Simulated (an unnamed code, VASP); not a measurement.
# Cross-check of TaC between VASP and the unnamed code, part 2 of 2

One calculation is typed for both programs; each brings its own data sets. How far apart do they land? The cell is taken from a series of runs on this material, whose earlier steps may have relaxed, scaled, displaced or heated it; both programs get it as it stands.

VASP 6.6.1 and the unnamed code.

So far: Starting point; the unnamed code: relaxation of cell and atoms, LDA; VASP: relaxation of cell and atoms, LDA; Side by side.

### 5. VASP: elastic constants, LDA

Level of this step: LDA; plane waves and PAW (Ta_pv, C) (VASP).

Elastic constants are differences of stresses under small strains, so they test the stress and the mesh.

INCAR

```
SYSTEM = TaC
PREC = Accurate
ENCUT = 600
EDIFF = 1E-08
NELM = 120
ISMEAR = -1
SIGMA = 0.15
LREAL = .FALSE.
ALGO = Normal
GGA = CA
NBANDS = 13
LASPH = .TRUE.
LORBIT = 11
LWAVE = .FALSE.
LCHARG = .FALSE.
ISIF = 3
IBRION = 6
NFREE = 2
POTIM = 0.015
NSW = 1
GGA_COMPAT = .FALSE.
```

POSCAR

```
TaC
1.0
    0.0000000000      2.2057974686      2.2057974686
    2.2057974686      0.0000000000      2.2057974686
    2.2057974686      2.2057974686      0.0000000000
Ta C
1 1
Direct
    0.0000000000      0.0000000000      0.0000000000
    0.5000000000      0.5000000000      0.5000000000
```

KPOINTS

```
Automatic mesh
0
Gamma
8 8 8
0 0 0
```

The projector-augmented-wave data sets are Ta_pv and C (LDA family, release 64).

Started as:

```bash
mpirun -np 1 vasp_std
```

Numbers of over 12 decimals in the logs are rounded to 6 here.

Output:

```text
[... set-up lines as in an earlier step ...]
 entering main loop
       N       E                     dE             d eps       ncg     rms          rms(c)
DAV:   1     0.876170298604E+02    0.87617E+02   -0.87328E+03   754   0.127E+03
DAV:   2    -0.244511739590E+02   -0.11207E+03   -0.10656E+03   899   0.313E+02
DAV:   3    -0.277652972938E+02   -0.33141E+01   -0.32357E+01   929   0.477E+01
DAV:   4    -0.277917641330E+02   -0.26467E-01   -0.26438E-01   824   0.460E+00
[...]
DAV:  13    -0.243102713956E+02    0.13406E-06   -0.12730E-07   927   0.330E-03    0.339E-03
DAV:  14    -0.243102713503E+02    0.45353E-07   -0.11407E-07   864   0.235E-03    0.375E-04
DAV:  15    -0.243102713505E+02   -0.18895E-09   -0.31421E-09   442   0.465E-04
   1 F= -.24310271E+02 E0= -.24287146E+02  d E =-.462506E-01
[... from here on, the cycles between the ionic steps are left out ...]
   2 F= -.24303606E+02 E0= -.24280219E+02  d E =-.467745E-01
   3 F= -.24292077E+02 E0= -.24269352E+02  d E =-.454495E-01
   8 F= -.24307332E+02 E0= -.24284148E+02  d E =-.463662E-01
   9 F= -.24307332E+02 E0= -.24284148E+02  d E =-.463662E-01
  10 F= -.24307332E+02 E0= -.24284148E+02  d E =-.463662E-01
  11 F= -.24307332E+02 E0= -.24284148E+02  d E =-.463662E-01
  12 F= -.24307332E+02 E0= -.24284148E+02  d E =-.463662E-01
  13 F= -.24307332E+02 E0= -.24284148E+02  d E =-.463661E-01
  14 F= -.24308716E+02 E0= -.24285579E+02  d E =-.462745E-01
  15 F= -.24308716E+02 E0= -.24285579E+02  d E =-.462745E-01
  16 F= -.24308715E+02 E0= -.24285578E+02  d E =-.462745E-01
  17 F= -.24308715E+02 E0= -.24285578E+02  d E =-.462744E-01
 Finite differences progress:
  Degree of freedom:   8/  8
  Displacement:        2/  2
  Total:              16/ 16
```

OUTCAR, selected parts (step 5):

```text
  Total        0.3510178      0.3350952      0.3350952      0.0000000      0.0000000      0.0000000
  in kB       26.2006986     25.0121982     25.0121982      0.0000000      0.0000000      0.0000000
  external PRESSURE =      25.4083650 kB  Pullay stress =       0.0000000 kB

 POSITION                                       TOTAL-FORCE (eV/Angst)
 -----------------------------------------------------------------------------------
      0.00000      0.00000      0.00000        -0.207580      0.000000      0.000000
      2.19080      2.20580      2.20580         0.207580      0.000000      0.000000
 -----------------------------------------------------------------------------------
    total drift:                               -0.000058      0.000000      0.000000

  FREE ENERGIE OF THE ION-ELECTRON SYSTEM (eV)
  ---------------------------------------------------
  free  energy   TOTEN  =       -24.3087153935 eV

  energy  without entropy=      -24.2624409529  energy(sigma->0) =      -24.28557817

[... 1 part as in an earlier step ...]

[... 2 further parts left out ...]
[key lines of the parts left out:]
E-fermi :   8.6539
```

Levels, forces or a CONTCAR printed for this step are those of its last displaced cell, not of the structure at rest.

### 6. The unnamed code: elastic constants, LDA

The same cell, functional (in two slightly different forms), mesh and smearing now go to the unnamed code.

The cell is taken from a series of runs on this material, whose earlier steps may have relaxed, scaled, displaced or heated it; both programs get it as it stands.

input.yaml

```yaml
crystal:
  lattice:
    - [0.0, 2.2057974686, 2.2057974686]
    - [2.2057974686, 0.0, 2.2057974686]
    - [2.2057974686, 2.2057974686, 0.0]
  atoms:
    - { symbol: Ta, position: [0.0, 0.0, 0.0] }
    - { symbol: C, position: [0.5, 0.5, 0.5] }
kpoints:
  mp_grid: { grid: [8, 8, 8] }
hamiltonian:
  xc: lda
scf:
  occupations: { method: fermi_dirac, width: 0.15 }
output:
  forces: true
  stress: true
  eigenvalues: true
basis:
  ecutwfc: 260.0
elastic:
  mode: relaxed_ion
  amplitude: 0.01
```

Started as:

```bash
dft run input.yaml --threads 8 --pin off --max-ram 14336MiB --backend cpu --events-out ev --progress --plain --runs-dir out
```

Output:

```text
[...]
band count auto-derived: 14 (N_el = 17.0; filled up to band 9; 13 by the electrons, moments and atoms)
[...]
Crystal: 2 atoms, lattice volume = 21.465 Å³
Basis set: ecut = 260 eV, 181 PW (Γ)
Bands: 14, of which v1, the nominal top of the filled ones, is band 9 counted from 1 (8 counted from 0)
Symmetry: 48 space group operations
[...]
-1.000e-2      -1.9731       -9926.4864471       5   22829    210   relax 0 steps, max|allowed force component| 1.18e-29 eV/Å
     1.000e-2       1.9731       -9926.4864470       5   22637    210   relax 0 steps, max|allowed force component| 7.89e-31 eV/Å
     2.000e-2       3.9931       -9926.4806268       7   21498    211   relax 0 steps, max|allowed force component| 3.79e-29 eV/Å
[key lines of the parts left out:]
SCF converged after 8 iterations
Free energy (F): -9926.486270 eV
Fermi energy:    20.373189 eV
P = ⅓ Tr σ = 0.0049 GPa (0.049 kbar)
```

Wall time 1.2 s (8 threads of AMD EPYC 9R45 (Zen 5), shared host); peak memory 0.36 GiB.

### 7. Side by side

What differs besides the data sets and the points named for the pairs above, as far as they apply: the data sets hold 17 valence electrons in the unnamed code (on its default PAW (the set named soft_2) files) and 15 in VASP; VASP takes each elastic constant from one size of strain, the unnamed code from those that its log lists. Total energies have different zeros and are not compared.

Both answers:

| quantity | unnamed code | VASP | difference |
| --- | --- | --- | --- |
| C11 (GPa) | 779.2 | 823.1 | -5.34 % |
| C22 (GPa) | 779.2 | 823.1 | -5.34 % |
| C33 (GPa) | 779.2 | 823.1 | -5.34 % |
| C12 (GPa) | 134.3 | 136.8 | -1.85 % |
| C13 (GPa) | 134.3 | 136.8 | -1.85 % |
| C23 (GPa) | 134.3 | 136.8 | -1.85 % |
| C44 (GPa) | 196.5 | 195.3 | +0.61 % |
| C55 (GPa) | 196.5 | 195.3 | +0.61 % |
| C66 (GPa) | 196.5 | 195.3 | +0.61 % |

### 8. Results

* difference in volume (relaxation of cell and atoms, LDA): -0.69 %
* difference in C11 (elastic constants, LDA): -5.3 %

**Reading.** The difference in C11 is -5.3 % (elastic constants, LDA), beyond the 5 % picked in this series as the mark of a large difference. The data sets hold unlike numbers of valence electrons (17 in the unnamed code and 15 in VASP), so part of the differences may come from the potentials. What causes the difference of the elastic constants, LDA pair stays open here; the unnamed code's own log doubts the convergence of this run. Such differences can come from data sets, numerical settings and the points named under the comparisons, not from the functional's error against experiment.

[Lines on the potential files, build, host, timing and source positions are cut from VASP's logs without a mark.]

[Logs are printed without paths, hosts, clocks, repeated set-up lines and the standing remarks that a program may print on its own settings, such as how far it seeks lower states.]

[Hosts, paths, dates, database ids (printed as entryN), source tags and the programs' standing remarks are cut or masked in the printed files.]

[VASP runs that did not converge can be left out without a line of their own.]
